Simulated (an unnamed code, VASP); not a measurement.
# SiGe3 (Si0.25Ge0.75, diamond-type random alloy): VASP beside the unnamed code, part 2 of 2

One calculation is typed for both programs; each brings its own data sets. How far apart do they land? The cell is invented: As first built, before any earlier steps moved the atoms or strained the cell (in the runner's words): 1x1x1 conventional cells of the Ge type (8 atoms: 2 Si, 6 Ge); Ge/Si share their sites, the best of 600 random draws by like-pair counts in two shells; start lattice by linear mixing of the end members' cells; atoms moved at random by 0.02 A. It may not be a known or stable phase. The cell is taken from a series of runs on this material, whose earlier steps may have relaxed, scaled, displaced or heated it; both programs get it as it stands.

VASP 6.6.1 and the unnamed code.

So far: Starting point; the unnamed code: single point, HSE06.

## 3. VASP: single point, HSE06

Level of this step: HSE06; plane waves and PAW (Si, Ge_d); invented cell (VASP).

The same cell, functional, mesh and smearing now go to VASP, with its own data sets.

Lines of VASP's logs that name or quote its potential files are left out.

The run reads the wave functions of an earlier VASP run, which isn't shown here.

The input, INCAR:

```
SYSTEM = SiGe3
PREC = Accurate
ENCUT = 410
EDIFF = 1E-06
NELM = 100
ISMEAR = -1
SIGMA = 0.01
LREAL = .FALSE.
ALGO = Normal
LHFCALC = .TRUE.
AEXX = 0.25
GGA = PE
HFSCREEN = 0.208
LASPH = .TRUE.
NBANDS = 57
PRECFOCK = Fast
LORBIT = 11
LWAVE = .FALSE.
LCHARG = .FALSE.
NCORE = 8
ISIF = 2
```

The input, POSCAR:

```
SiGe3
1.0
    5.6738200000     -0.0016200000      0.0016700000
   -0.0016200000      5.6745900000      0.0016800000
    0.0016700000      0.0016800000      5.6746800000
Si Ge
2 6
Direct
    0.2544400000      0.2528600000      0.7465300000
    0.4983300000      0.4966000000      0.5026600000
    0.0046400000      0.0030300000      0.5027500000
    0.2547200000      0.7466400000      0.2529000000
    0.0047900000      0.4967900000      0.9963700000
    0.4983600000      0.0031100000      0.9962900000
    0.7481300000      0.7464600000      0.7464100000
    0.7482800000      0.2529900000      0.2527900000
```

The input, KPOINTS:

```
Automatic mesh
0
Gamma
2 2 2
0 0 0
```

PAW data sets: Si and Ge_d (PBE family, release 64).

Run with:

```console
$ mpirun -np 8 vasp_std
```

Numbers of over 12 decimals in the logs are rounded to 6 here.

The log of the run:

```text
[banner, memory and clock lines left out]
running    8 mpi-ranks, on    1 nodes
 distrk:  each k-point on    8 cores,    1 groups
 distr:  one band on    8 cores,    1 groups

 POSCAR found type information on POSCAR SiGe
 POSCAR found :  2 types and       8 ions
|                                                                             |
|           W    W    AA    RRRRR   N    N  II  N    N   GGGG   !!!           |
|           W    W   A  A   R    R  NN   N  II  NN   N  G    G  !!!           |
|           W    W  A    A  R    R  N N  N  II  N N  N  G       !!!           |
|           W WW W  AAAAAA  RRRRR   N  N N  II  N  N N  G  GGG   !            |
|           WW  WW  A    A  R   R   N   NN  II  N   NN  G    G                |
|           W    W  A    A  R    R  N    N  II  N    N   GGGG   !!!           |
|                                                                             |
|     For optimal performance we recommend to set                             |
|       NCORE = 2 up to number-of-cores-per-socket                            |
|     NCORE specifies how many cores store one orbital (NPAR=cpu/NCORE).      |
|     This setting can greatly improve the performance of VASP for DFT.       |
|     The default, NCORE=1 might be grossly inefficient on modern             |
|     multi-core architectures or massively parallel machines. Do your        |
|     Unfortunately you need to use the default for GW and RPA                |
|     calculations (for HF NCORE is supported but not extensively tested      |
|     yet).                                                                   |
|                                                                             |

 LDA part: xc-table for (Slater+PW92), standard interpolation
 found WAVECAR, reading the header
 POSCAR, INCAR and KPOINTS ok, starting setup
 FFT: planning ... GRIDC
 FFT: planning ... GRID_SOFT
 FFT: planning ... GRID
 reading WAVECAR
 the WAVECAR file was read successfully
 initial charge from wavefunction
 entering main loop
       N       E                     dE             d eps       ncg     rms          rms(c)
DAV:   1    -0.435987895012E+02   -0.43599E+02   -0.33321E+00  1179   0.198E+01    0.371E+00
DAV:   2    -0.435958974457E+02    0.28921E-02   -0.19215E-01  1102   0.369E+00    0.242E+00
DAV:   3    -0.435898402601E+02    0.60572E-02   -0.27982E-02  1175   0.169E+00    0.146E+00
DAV:   4    -0.435887971666E+02    0.10431E-02   -0.30916E-03  1054   0.566E-01    0.866E-01
DAV:   5    -0.435884215225E+02    0.37564E-03   -0.33956E-04  1022   0.259E-01    0.506E-01
DAV:   6    -0.435882919146E+02    0.12961E-03   -0.13772E-04  1062   0.197E-01    0.291E-01
DAV:   7    -0.435882420429E+02    0.49872E-04   -0.43759E-05  1077   0.122E-01    0.168E-01
DAV:   8    -0.435882211228E+02    0.20920E-04   -0.15262E-05  1069   0.702E-02    0.967E-02
DAV:   9    -0.435882120572E+02    0.90656E-05   -0.53797E-06  1052   0.428E-02    0.550E-02
DAV:  10    -0.435882080389E+02    0.40183E-05   -0.15826E-06   661   0.223E-02    0.317E-02
DAV:  11    -0.435882061743E+02    0.18646E-05   -0.71230E-07   637   0.154E-02    0.178E-02
DAV:  12    -0.435882053056E+02    0.86873E-06   -0.42175E-07   636   0.125E-02
   1 F= -.43588205E+02 E0= -.43588205E+02  d E =-.229405E-11
```

From OUTCAR (step 3):

```text
ion  position               nearest neighbor table
   1  0.254  0.253  0.747-   2 2.40   5 2.44   3 2.44   6 2.44
   2  0.498  0.497  0.503-   1 2.40   4 2.44   7 2.44   8 2.44
   3  0.005  0.003  0.503-   1 2.44   8 2.48   7 2.48   4 2.48
   4  0.255  0.747  0.253-   2 2.44   6 2.48   3 2.48   5 2.48
   5  0.005  0.497  0.996-   1 2.44   7 2.48   8 2.48   4 2.48
   6  0.498  0.003  0.996-   1 2.44   4 2.48   7 2.48   8 2.48
   7  0.748  0.746  0.746-   2 2.44   5 2.48   6 2.48   3 2.48
   8  0.748  0.253  0.253-   2 2.44   3 2.48   5 2.48   6 2.48

  LATTYP: Found a base centered monoclinic cell.
 ALAT       =    13.8918853777
 B/A-ratio  =     0.5778568884
 C/A-ratio  =     0.7070708177
 COS(beta)  =    -0.9427178497

 Subroutine GETGRP returns: Found  1 space group operations
 (whereof  1 operations were pure point group operations)

The static configuration has the point symmetry C_1 .

 Found      8 irreducible k-points:

   k-points           NKPTS =      8   k-points in BZ     NKDIM =      8   number of bands    NBANDS=     57

   dimension x,y,z NGX =    40 NGY =   40 NGZ =   40
   dimension x,y,z NGXF=    80 NGYF=   80 NGZF=   80

   ENCUT  =  410.0 eV  30.13 Ry    5.49 a.u.   9.37  9.37  9.37*2*pi/ulx,y,z

   NELECT =      92.0000    total number of electrons

 k-points in reciprocal lattice and weights: Automatic mesh
   0.00000000  0.00000000  0.00000000       0.125
   0.50000000 -0.00000000 -0.00000000       0.125
   0.00000000  0.50000000  0.00000000       0.125
  -0.00000000  0.00000000  0.50000000       0.125
   0.50000000  0.50000000  0.00000000       0.125
   0.50000000  0.00000000  0.50000000       0.125
   0.00000000  0.50000000  0.50000000       0.125
   0.50000000  0.50000000  0.50000000       0.125

  exchange ACFDT corr.  =         0.00000000  see jH, gK, PRB 81, 115126

 average (electrostatic) potential at core
       1 -81.1645       2 -81.1646       3 -67.2517       4 -67.2517       5 -67.2517
       6 -67.2518       7 -67.2518       8 -67.2517

 E-fermi :   4.7430

 k-point     1 :       0.0000    0.0000    0.0000
  band No.  band energies     occupation
    ...
     42       1.3794      2.00000
     43       1.4279      2.00000
     44       4.4712      2.00000
     45       4.4719      2.00000
     46       4.5016      2.00000
     47       5.6878      0.00000
     48       5.6887      0.00000
     49       5.7248      0.00000
     50       5.7259      0.00000
     51       5.8171      0.00000
    ...

 k-point     2 :       0.5000   -0.0000   -0.0000
  band No.  band energies     occupation
    ...
     42       0.5172      2.00000
     43       2.2662      2.00000
     44       2.4061      2.00000
     45       2.4636      2.00000
     46       2.6159      2.00000
     47       6.0326      0.00000
     48       6.2807      0.00000
     49       7.9631      0.00000
     50       8.1083      0.00000
     51       9.5476      0.00000
    ...

 k-point     3 :       0.0000    0.5000    0.0000
  band No.  band energies     occupation
    ...
     42       0.5172      2.00000
     43       2.2669      2.00000
     44       2.4067      2.00000
     45       2.4644      2.00000
     46       2.6168      2.00000
     47       6.0339      0.00000
     48       6.2818      0.00000
     49       7.9628      0.00000
     50       8.1084      0.00000
     51       9.5459      0.00000
    ...

  Total       -2.8664713     -2.8801874     -2.8815673      0.0114416     -0.0138994     -0.0118756
  in kB      -25.1366197    -25.2568985    -25.2689993      0.1003339     -0.1218863     -0.1041390
  external PRESSURE =     -25.2208392 kB  Pullay stress =       0.0000000 kB

  energy-cutoff  :      410.00
  volume of cell :      182.71
      direct lattice vectors                 reciprocal lattice vectors
     5.673820000 -0.001620000  0.001670000     0.176248131  0.000050331 -0.000051883
    -0.001620000  5.674590000  0.001680000     0.000050331  0.176224215 -0.000052186
     0.001670000  0.001680000  5.674680000    -0.000051883 -0.000052186  0.176221421

 POSITION                                       TOTAL-FORCE (eV/Angst)
 -----------------------------------------------------------------------------------
      1.44448      1.43572      4.23717        -0.030389     -0.032213      0.031964
      2.82747      2.81804      2.85410         0.033329      0.033769     -0.032370
      0.02716      0.01803      2.85296        -0.021241     -0.023301     -0.018555
      1.44445      4.23689      1.43681        -0.020319      0.021793     -0.023614
      0.02804      2.82075      5.65492        -0.023132      0.017402      0.022990
      2.82926      0.01851      5.65446         0.017753     -0.022842      0.022589
      4.24479      4.23590      4.23814         0.023399      0.023500      0.018481
      4.24562      1.43483      1.43618         0.020600     -0.018108     -0.021485
 -----------------------------------------------------------------------------------
    total drift:                               -0.001887      0.001731      0.000262

  FREE ENERGIE OF THE ION-ELECTRON SYSTEM (eV)
  ---------------------------------------------------
  free  energy   TOTEN  =       -43.5882053056 eV

  energy  without entropy=      -43.5882053056  energy(sigma->0) =      -43.58820531

 total charge
# of ion       s       p       d       tot
------------------------------------------
    1        0.753   0.910   0.000   1.663
    2        0.753   0.910   0.000   1.663
    3        1.090   1.302  10.023  12.414
    4        1.090   1.302  10.023  12.414
    5        1.090   1.302  10.023  12.414
    6        1.090   1.302  10.023  12.414
    7        1.090   1.302  10.023  12.414
    8        1.090   1.302  10.023  12.414
--------------------------------------------------
tot          8.044   9.630  60.137  77.811

[... 3 further parts left out ...]
```

The run ends at a pressure of -2.52 GPa, with forces up to 0.057 eV/Å.

## 4. Comparison

Known differences besides the potentials themselves: exact exchange at q = 0 is treated differently, which shows on coarse meshes; VASP keeps PBE cores, the unnamed code makes them for the functional; the cutoff is 420 eV in the unnamed code and 410 eV in VASP; VASP takes a coarser grid for exact exchange (PRECFOCK = Fast). Total energies have different zeros and are not compared.

Both answers:

```
              quantity  unnamed  VASP  difference
gap on the k mesh (eV)   0.859  0.874      -0.016
```

Forces (eV/Å; atoms numbered as in POSCAR):

```
atom         unnamed x, y, z            VASP x, y, z
 Si1   -0.034, -0.035, 0.035   -0.030, -0.032, 0.032
 Si2    0.037, 0.037, -0.036    0.033, 0.034, -0.032
 Ge3  -0.026, -0.028, -0.023  -0.021, -0.023, -0.019
 Ge4   -0.025, 0.026, -0.028   -0.020, 0.022, -0.024
 Ge5    -0.028, 0.021, 0.027    -0.023, 0.017, 0.023
 Ge6    0.022, -0.028, 0.028    0.018, -0.023, 0.023
 Ge7     0.028, 0.029, 0.023     0.023, 0.024, 0.018
 Ge8   0.026, -0.023, -0.027   0.021, -0.018, -0.021
```

The forces differ by 4.3 meV/Å r.m.s., which is 17.6 % of the r.m.s. force of 0.025 eV/Å (both taken over all components). A gap on the mesh is an upper bound, since the band edges may lie between its points.

## 5. Outcome

| Quantity | Value |
| --- | --- |
| difference in gap on the k mesh (single point, HSE06) | -0.016 eV |

The difference in gap on the k mesh is -0.016 eV (single point, HSE06), within the 0.08 eV picked in this series as the mark of a large difference. How closely two codes agree says nothing of how well the functional describes the real material.

[Lines on the potential files, build, host, timing and source positions are cut from VASP's logs without a mark.]

[Logs are printed without paths, hosts, clocks, repeated set-up lines and the standing remarks that a program may print on its own settings, such as how far it seeks lower states.]

[Hosts, paths, dates, database ids (printed as entryN), source tags and the programs' standing remarks are cut or masked in the printed files.]

[VASP runs that did not converge can be left out without a line of their own.]
